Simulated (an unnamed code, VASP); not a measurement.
# BN: VASP beside the unnamed code

Aim: how closely do two programs agree when they are given the same cell, functional and k mesh? The structure shown is the end of the unnamed-code relaxation below.

Main program and level: unnamed code; plane waves, with VASP 6.6.1 beside it; PBEsol.

**1. The starting structure**

It takes space group P6_3/mmc (No. 194, hexagonal). The conventional cell has a = 2.504 Å, b = 2.504 Å, c = 6.934 Å, α = 90.00°, β = 90.00°, γ = 120.00°. B has 3 N at 1.45 Å nearest. Nearest to N lie 3 B at 1.45 Å. Farther neighbours and most contacts between anions are not listed.

**2. The unnamed code: relaxation, PBEsol**

The unnamed code runs on its default PAW (the set named soft_2) files.

This run makes the geometry at which the two programs are then compared.

Input file input.yaml:

```yaml
crystal:
  lattice:
    - [2.491744617, 0.0, 0.0]
    - [-1.2458723085, 2.157914138, 0.0]
    - [0.0, 0.0, 7.0018200685]
  atoms:
    - { symbol: B, position: [0.3333333333, 0.6666666667, 0.25] }
    - { symbol: B, position: [0.6666666667, 0.3333333333, 0.75] }
    - { symbol: "N", position: [0.3333333333, 0.6666666667, 0.75] }
    - { symbol: "N", position: [0.6666666667, 0.3333333333, 0.25] }
kpoints:
  mp_grid: { grid: [9, 9, 4] }
hamiltonian:
  xc: pbesol
scf:
  occupations: { method: fixed }
output:
  forces: true
  stress: true
  eigenvalues: true
relax:
  adjacent_minimum: "off"
  f_tol: 0.001
  max_steps: 60
  cell: { stress_tol: 0.01, fix: [volume] }
```

The run is started by

```bash
$ dft run input.yaml --threads 4 --pin off --max-ram 7168MiB --backend cpu --events-out ev --progress --plain --runs-dir out
```

Numbers of over 12 decimals in the logs are rounded to 6 here.

The program printed:

```text
Engine: dft, aarch64-unknown-linux-gnu
Pseudopotentials: kind: paw
Pseudopotential: B, paw, valence charge 3, recommended cutoff 420 eV (normal), B.paw
Pseudopotential: N, paw, valence charge 5, recommended cutoff 420 eV (normal), N.paw
Functional definition: PBEsol
  exchange = pbesol_x
  correlation = pbesol_c
Crystal: 4 atoms, lattice volume = 37.649 Å³
Basis set: ecut = 420 eV, 713 PW (Γ), exchange–correlation on 36×36×96 points (8 copies of the dense FFT grid, shifted against one another)
Bands: 12, of which v1, the nominal top of the filled ones, is band 8 counted from 1 (7 counted from 0)
Symmetry: 24 space group operations
Space group: P63/mmc (ITA 194), of the structure as read, at distance tolerance 3.4e-5 Å
k-points: 36 of 324
Non-local potential: B, projectors of the file, l = 0: 2, l = 1: 2, l = 2: 1
Non-local potential: N, projectors of the file, l = 0: 2, l = 1: 2, l = 2: 1
PAW form: soft (Blöchl's): semilocal exchange-correlation on the pseudo side does not see the compensation charge
PAW frozen core: B, regenerated for the run's functional, and the local potential with it (the file was generated under x = pbe(κ = 0.804, μ = 0.219515), c = pbe(β = 0.066725))
PAW frozen core: N, regenerated for the run's functional, and the local potential with it (the file was generated under x = pbe(κ = 0.804, μ = 0.219515), c = pbe(β = 0.066725))
PAW one-centre angular grid: B, 110 points (default); XC on 64 Gauss nodes
PAW one-centre angular grid: N, 110 points (default); XC on 64 Gauss nodes
Initial density: superposition of atomic densities (neutral atoms: chi_scale 0, normalization atom), corrected by the library's trained network
Initial wavefunctions: pseudopotential atomic-orbital guess
Functional: x = pbesol(κ = 0.804, μ = 0.123457), c = pbesol(β = 0.046)
SCF iter   1: F=—  HF=-1067.558801 eV  |F-HF|=—  |Δ(HF+E_count)|=         —  Δρ=8.50e-3  dr2=2.41e-2  ethr=1.77e-3  ⟨swp⟩=5.1  Hψ=2282  notcnv=0  defer=67
preconditioner: auto → none  [insulator: Δε(μ)=4.301 eV  Ē_g=15.679 eV  n_scr=4 (ndim 8)  ℏωp=24.2 eV  f_vac=0.047  ε∞_Penn≈3.4]
SCF iter   2: F=—  HF=-1067.552870 eV  |F-HF|=—  |Δ(HF+E_count)|=   5.93e-3  Δρ=2.99e-3  dr2=2.28e-3  ethr=1.51e-4  ⟨swp⟩=2.4  Hψ=1021  notcnv=0  defer=72
SCF iter   3: F=—  HF=-1067.552327 eV  |F-HF|=—  |Δ(HF+E_count)|=   5.43e-4  Δρ=8.41e-4  dr2=1.41e-4  ethr=1.42e-5  ⟨swp⟩=2.1  Hψ=736  notcnv=0  defer=72
SCF iter   4: F=—  HF=-1067.552408 eV  |F-HF|=—  |Δ(HF+E_count)|=   8.17e-5  Δρ=1.34e-4  dr2=2.41e-6  ethr=8.83e-7  ⟨swp⟩=2.6  Hψ=780  notcnv=0  defer=72
SCF iter   5: F=—  HF=-1067.552439 eV  |F-HF|=—  |Δ(HF+E_count)|=   3.06e-5  Δρ=1.43e-5  dr2=2.91e-8  ethr=1.50e-8  ⟨swp⟩=2.3  Hψ=656  notcnv=0  defer=14
SCF iter   6: F=-1067.552439 eV  HF=-1067.552439 eV  |F-HF|=1.21e-9  |Δ(HF+E_count)|=   6.22e-8  Δρ=1.33e-6  dr2=2.12e-10  ethr=1.82e-10  ⟨swp⟩=4.4  Hψ=2258  notcnv=0
SCF 1 converged in 6 iterations: F = -1067.552439 eV  dr2 = 2.12e-10
  greatest PAW one-centre occupation: 0.797 electrons in one spin orbital (limit 2), on the N atom at site 3 (counted from 0), in its partial waves of l = 0
relax step   1: F+E_penalty+E_count = -1067.55243919 eV  Δ(F+E_penalty+E_count) = +0.000e0 eV  max|allowed force component| = 1.040e-15 eV/Å  Δτ_max = 0.0000 Å  P = +3.550 GPa  Ω = 37.649 Å³  fix = [volume]  reactions: volume +3.550 GPa  (6 SCF iters, dr2 threshold 1.00e-7 eV, accepted)
[...]
relax step   3: F+E_penalty+E_count = -1067.55854566 eV  Δ(F+E_penalty+E_count) = -9.276e-4 eV  max|allowed force component| = 2.961e-16 eV/Å  Δτ_max = 0.0000 Å  P = +0.248 GPa  Ω = 37.649 Å³  energy of the carried Pulay correction = +2.463e-4 eV  fix = [volume]  reactions: volume +0.248 GPa  (4 SCF iters, dr2 threshold 4.00e-7 eV, accepted)
[...]
relax step   4: F+E_penalty+E_count = -1067.55852536 eV  Δ(F+E_penalty+E_count) = +2.030e-5 eV  max|allowed force component| = 1.492e-16 eV/Å  Δτ_max = 0.0000 Å  P = +0.254 GPa  Ω = 37.649 Å³  fix = [volume]  reactions: volume +0.254 GPa  stress off target by 8.58e-2 GPa on what of the cell is left free  SCF on the basis re-selected at this cell (its energy is not comparable with the rows above)  (6 SCF iters)
[...]
relax step   5: F+E_penalty+E_count = -1067.55853482 eV  Δ(F+E_penalty+E_count) = -9.464e-6 eV  max|allowed force component| = 1.240e-15 eV/Å  Δτ_max = 0.0000 Å  P = +0.173 GPa  Ω = 37.649 Å³  energy of the carried Pulay correction = +5.867e-6 eV  fix = [volume]  reactions: volume +0.173 GPa  (3 SCF iters, dr2 threshold 1.84e-8 eV, accepted)
[...]
relax step   6: F+E_penalty+E_count = -1067.55850667 eV  Δ(F+E_penalty+E_count) = +2.815e-5 eV  max|allowed force component| = 1.240e-15 eV/Å  Δτ_max = 0.0000 Å  P = +0.172 GPa  Ω = 37.649 Å³  fix = [volume]  reactions: volume +0.172 GPa  stress off target by 3.18e-3 GPa on what of the cell is left free  SCF on the basis re-selected at this cell (its energy is not comparable with the rows above)  (5 SCF iters)
basis re-selected at this cell: Δ(F+E_penalty+E_count) = +2.815e-5 eV, ΔP = -0.001 GPa vs the last step (what re-selecting the basis moved, of the pressure what is left beyond the Pulay correction that the steps carried, after the strain that the cell walked since its last selection, with what the two solves' SCF thresholds leave and, on support functions, any second-order correction that the steps lacked; it is no m [...]
SCF converged after 5 iterations
Free energy (F): -1067.558507 eV
Harris-Foulkes:  -1067.558507 eV  (|F-HF|=2.96e-12)
Internal energy: -1067.558507 eV  (E = F + TS)
E sigma→0 (E₀):  -1067.558507 eV
Fermi energy:    4.217424 eV
--- Per-component energies (eV) ---
  E_band       = -46.326521
  E_kinetic    = 365.451698
  E_local      = -735.777356  (includes V_loc(G=0)·N_el)
  E_nonlocal   = 115.991048
  E_hartree    = 240.602334
  E_xc         = -182.374229
  E_vxc        = -227.250284  (∫ρ·V_xc dr)
  E_paw        = -397.855647  (= ΣΔE_a)
  E_vpaw       = -45.946483  (= ΣTr[D̂ρ^β])
  E_aug_tail   = 0.000197  (compensation charges beyond the density's cutoff)
  E_ewald      = -473.682171
  E_core_change = 0.085620  (= ΣΔE_core)
  E_smearing   = -0.000000  (= −TS)
  E_closure    = -0.000000  (closes the sum)
  Σ components = -1067.558507   (vs F -1067.558507, Δ=0.00e0)
--- Forces (eV/Å), atoms counted from 1 ---
  atom   1  B     -0.00000000    -0.00000000     0.00000000
  atom   2  B     -0.00000000     0.00000000     0.00000000
  atom   3  N      0.00000000    -0.00000000     0.00000000
  atom   4  N      0.00000000     0.00000000     0.00000000
  max |Σ_I F_I| component: 1.48e-16 eV/Å
--- Stress (GPa, compression-positive) ---
        0.173933       0.000000       0.000000
        0.000000       0.173933       0.000000
        0.000000       0.000000       0.169167
  P = ⅓ Tr σ = 0.1723 GPa (1.723 kbar)
--- Band table (eV; the first three rows and the last of 36) ---
  k-point 0: bands = [... 4 lower, 2.9103, 2.9103, 2.9326, 2.9326, 9.0406, 13.8779, 15.7573, 15.7573]
  k-point 1: bands = [... 4 lower, 2.9131, 2.9131, 2.9299, 2.9299, 9.6659, 12.9494, 15.7697, 15.7697]
  k-point 2: bands = [... 4 lower, 2.9215, 2.9215, 2.9215, 2.9215, 11.2011, 11.2011, 15.8008, 15.8008]
  k-point 35: bands = [... 4 lower, -2.9108, -2.9108, 4.2174, 4.2174, 8.8167, 8.8167, 16.0102, 16.0102]
--- Relaxed structure (4 steps of the walk, 4 accepted, 2 SCFs on fresh bases) ---
  F+E_penalty+E_count = -1067.55850667 eV   max|allowed force component| = 1.240e-15 eV/Å   (the final SCF, on the basis selected at the relaxed cell)
  cell:  # Å, volume = 37.6486 Å³
    - [2.503966, 0.0, 0.0]
    - [-1.251983, 2.168498, 0.0]
    - [0.0, 0.0, 6.933640]
  atoms:
    - { symbol: B, position: [0.333333, 0.666667, 0.250000] }
    - { symbol: B, position: [0.666667, 0.333333, 0.75] }
    - { symbol: N, position: [0.333333, 0.666667, 0.75] }
    - { symbol: N, position: [0.666667, 0.333333, 0.250000] }
```

Run time: 3.8 s. Hardware: 4 threads of Arm Neoverse N1, shared host; peak memory 0.3 GiB.

**3. VASP: single point, PBEsol, pair 1**

The same cell, functional and mesh now go to VASP, with its own data sets.

Lines of VASP's logs that name or quote its potential files are left out.

Input file INCAR:

```
SYSTEM = BN
PREC = Accurate
ENCUT = 600
EDIFF = 1E-06
NELM = 120
ISMEAR = 0
SIGMA = 0.01
LREAL = .FALSE.
ALGO = Normal
GGA = PS
NBANDS = 14
LORBIT = 11
LWAVE = .FALSE.
LCHARG = .FALSE.
ISIF = 2
LASPH = .TRUE.
GGA_COMPAT = .FALSE.
EFERMI = MIDGAP
KPAR = 2
```

Input file POSCAR:

```
BN
1.0
    2.5039656148      0.0000000000      0.0000000000
   -1.2519828074      2.1684978327      0.0000000000
    0.0000000000      0.0000000000      6.9336398901
B N
2 2
Direct
    0.3333333333      0.6666666667      0.2500000000
    0.6666666667      0.3333333333      0.7500000000
    0.3333333333      0.6666666667      0.7500000000
    0.6666666667      0.3333333333      0.2500000000
```

Input file KPOINTS:

```
Automatic mesh
0
Gamma
9 9 4
0 0 0
```

Potentials, in the order of the species: B and N (PBE family, release 64).

The run is started by

```bash
$ mpirun -np 2 vasp_std
```

The program printed:

```text
[banner, memory and clock lines left out]
running    2 mpi-ranks, on    1 nodes
 distrk:  each k-point on    1 cores,    2 groups
 distr:  one band on    1 cores,    1 groups

 POSCAR found type information on POSCAR B N
 POSCAR found :  2 types and       4 ions
|                                                                             |
|               ----> ADVICE to this user running VASP <----                  |
|                                                                             |
|     You enforced a specific xc type in the INCAR file but a different       |
|     [... a line on the potential file left out ...]
|     I HOPE YOU KNOW WHAT YOU ARE DOING!                                     |
|                                                                             |

 LDA part: xc-table for (Slater+PW92), standard interpolation
 POSCAR, INCAR and KPOINTS ok, starting setup
 FFT: planning ... GRIDC
 FFT: planning ... GRID_SOFT
 FFT: planning ... GRID
 WAVECAR not read
 entering main loop
       N       E                     dE             d eps       ncg     rms          rms(c)
DAV:   1     0.636245090870E+02    0.63625E+02   -0.88357E+03  1008   0.119E+03
DAV:   2    -0.356588452267E+02   -0.99283E+02   -0.88519E+02  1394   0.260E+02
DAV:   3    -0.400267939671E+02   -0.43679E+01   -0.43416E+01  1356   0.568E+01
DAV:   4    -0.400639240011E+02   -0.37130E-01   -0.37123E-01  1170   0.555E+00
DAV:   5    -0.400643587814E+02   -0.43478E-03   -0.43473E-03  1374   0.594E-01    0.110E+01
DAV:   6    -0.369685778046E+02    0.30958E+01   -0.60324E+00  1254   0.202E+01    0.501E+00
DAV:   7    -0.366681950139E+02    0.30038E+00   -0.50150E-01  1248   0.586E+00    0.307E+00
DAV:   8    -0.365806845542E+02    0.87510E-01   -0.26324E-01  1188   0.363E+00    0.459E-01
DAV:   9    -0.365764491908E+02    0.42354E-02   -0.16023E-02  1134   0.107E+00    0.178E-01
DAV:  10    -0.365772591467E+02   -0.80996E-03   -0.10670E-03  1128   0.265E-01    0.319E-02
DAV:  11    -0.365773726144E+02   -0.11347E-03   -0.99999E-05  1254   0.856E-02    0.220E-02
DAV:  12    -0.365773765480E+02   -0.39336E-05   -0.24950E-05  1104   0.390E-02    0.275E-03
DAV:  13    -0.365773766571E+02   -0.10917E-06   -0.84755E-07  1020   0.752E-03
   1 F= -.36577377E+02 E0= -.36577377E+02  d E =0.000000E+00
```

Parts of OUTCAR (step 3):

```text
ion  position               nearest neighbor table
   1  0.333  0.667  0.250-   4 1.45   4 1.45   4 1.45
   2  0.667  0.333  0.750-   3 1.45   3 1.45   3 1.45
   3  0.333  0.667  0.750-   2 1.45   2 1.45   2 1.45
   4  0.667  0.333  0.250-   1 1.45   1 1.45   1 1.45

  LATTYP: Found a hexagonal cell.
 ALAT       =     2.5039656148
 C/A-ratio  =     2.7690635403

 Subroutine GETGRP returns: Found 24 space group operations
 (whereof 12 operations were pure point group operations)

The static configuration has the point symmetry D_3d.
 The point group associated with its full space group is D_6h.

 Found     36 irreducible k-points:

   k-points           NKPTS =     36   k-points in BZ     NKDIM =     36   number of bands    NBANDS=     14

   dimension x,y,z NGX =    20 NGY =   20 NGZ =   56
   dimension x,y,z NGXF=    40 NGYF=   40 NGZF=  112

   ENCUT  =  600.0 eV  44.10 Ry    6.64 a.u.   5.00  5.00 13.85*2*pi/ulx,y,z

   NELECT =      16.0000    total number of electrons

 k-points in reciprocal lattice and weights: Automatic mesh
   0.00000000  0.00000000  0.00000000       0.003
   0.11111111  0.00000000  0.00000000       0.019
   0.22222222  0.00000000  0.00000000       0.019
   0.33333333  0.00000000  0.00000000       0.019
   0.44444444  0.00000000  0.00000000       0.019
   0.11111111  0.11111111  0.00000000       0.019
   0.22222222  0.11111111  0.00000000       0.037
   0.33333333  0.11111111  0.00000000       0.037
   0.44444444  0.11111111  0.00000000       0.019
[...]
0.33333333  0.22222222  0.50000000       0.037
   0.33333333  0.33333333  0.50000000       0.006

 average (electrostatic) potential at core
       1 -29.3773       2 -29.3773       3 -65.2680       4 -65.2680

 E-fermi :   4.0280

 k-point     1 :       0.0000    0.0000    0.0000
  band No.  band energies     occupation
    ...
      4      -2.5005      2.00000
      5       0.5449      2.00000
      6       0.5449      2.00000
      7       0.5688      2.00000
      8       0.5688      2.00000
      9       6.6724      0.00000
     10      11.5128      0.00000
     11      13.3720      0.00000
     12      13.3720      0.00000
     13      13.4600      0.00000
    ...

 k-point     2 :       0.1111    0.0000    0.0000
  band No.  band energies     occupation
    ...
      4      -2.1987      2.00000
      5      -0.4154      2.00000
      6      -0.3979      2.00000
      7       0.0978      2.00000
      8       0.1266      2.00000
      9       7.0972      0.00000
     10      11.4338      0.00000
     11      13.0539      0.00000
     12      13.3234      0.00000
     13      13.9425      0.00000
    ...

 k-point     3 :       0.2222    0.0000    0.0000
  band No.  band energies     occupation
    ...
      4      -2.6174      2.00000
      5      -2.5855      2.00000
      6      -1.3261      2.00000
      7      -0.8496      2.00000
      8      -0.8133      2.00000
      9       8.1823      0.00000
     10      10.7828      0.00000
     11      11.7630      0.00000
     12      12.4966      0.00000
     13      13.1426      0.00000
    ...

  Total        0.1103813      0.1103813     -0.0181781     -0.0000000      0.0000000      0.0000000
  in kB        4.6973977      4.6973977     -0.7735893     -0.0000000      0.0000000      0.0000000
  external PRESSURE =       2.8737353 kB  Pullay stress =       0.0000000 kB

  energy-cutoff  :      600.00
  volume of cell :       37.65
      direct lattice vectors                 reciprocal lattice vectors
     2.503965615  0.000000000  0.000000000     0.399366507  0.230574360  0.000000000
    -1.251982807  2.168497833  0.000000000     0.000000000  0.461148720  0.000000000
     0.000000000  0.000000000  6.933639890     0.000000000  0.000000000  0.144224392

 POSITION                                       TOTAL-FORCE (eV/Angst)
 -----------------------------------------------------------------------------------
     -0.00000      1.44567      1.73341         0.000000     -0.000000      0.000000
      1.25198      0.72283      5.20023        -0.000000      0.000000      0.000000
     -0.00000      1.44567      5.20023         0.000000     -0.000000      0.000000
      1.25198      0.72283      1.73341        -0.000000     -0.000000      0.000000
 -----------------------------------------------------------------------------------
    total drift:                               -0.000000      0.000000      0.000000

  FREE ENERGIE OF THE ION-ELECTRON SYSTEM (eV)
  ---------------------------------------------------
  free  energy   TOTEN  =       -36.5773766571 eV

  energy  without entropy=      -36.5773766571  energy(sigma->0) =      -36.57737666

 total charge
# of ion       s       p       d       tot
------------------------------------------
    1        0.742   1.427   0.000   2.169
    2        0.742   1.427   0.000   2.169
    3        1.218   2.778   0.000   3.995
    4        1.218   2.778   0.000   3.995
--------------------------------------------------
tot          3.920   8.409   0.000  12.329

[... 3 further parts left out ...]
```

The run ends at a pressure of 0.29 GPa.

[end of part 1 of 2]

[Lines on the potential files, build, host, timing and source positions are cut from VASP's logs without a mark.]

[Logs are printed without paths, hosts, clocks, repeated set-up lines and the standing remarks that a program may print on its own settings, such as how far it seeks lower states.]

[Hosts, paths, dates, database ids (printed as entryN), source tags and the programs' standing remarks are cut or masked in the printed files.]

[VASP runs that did not converge can be left out without a line of their own.]
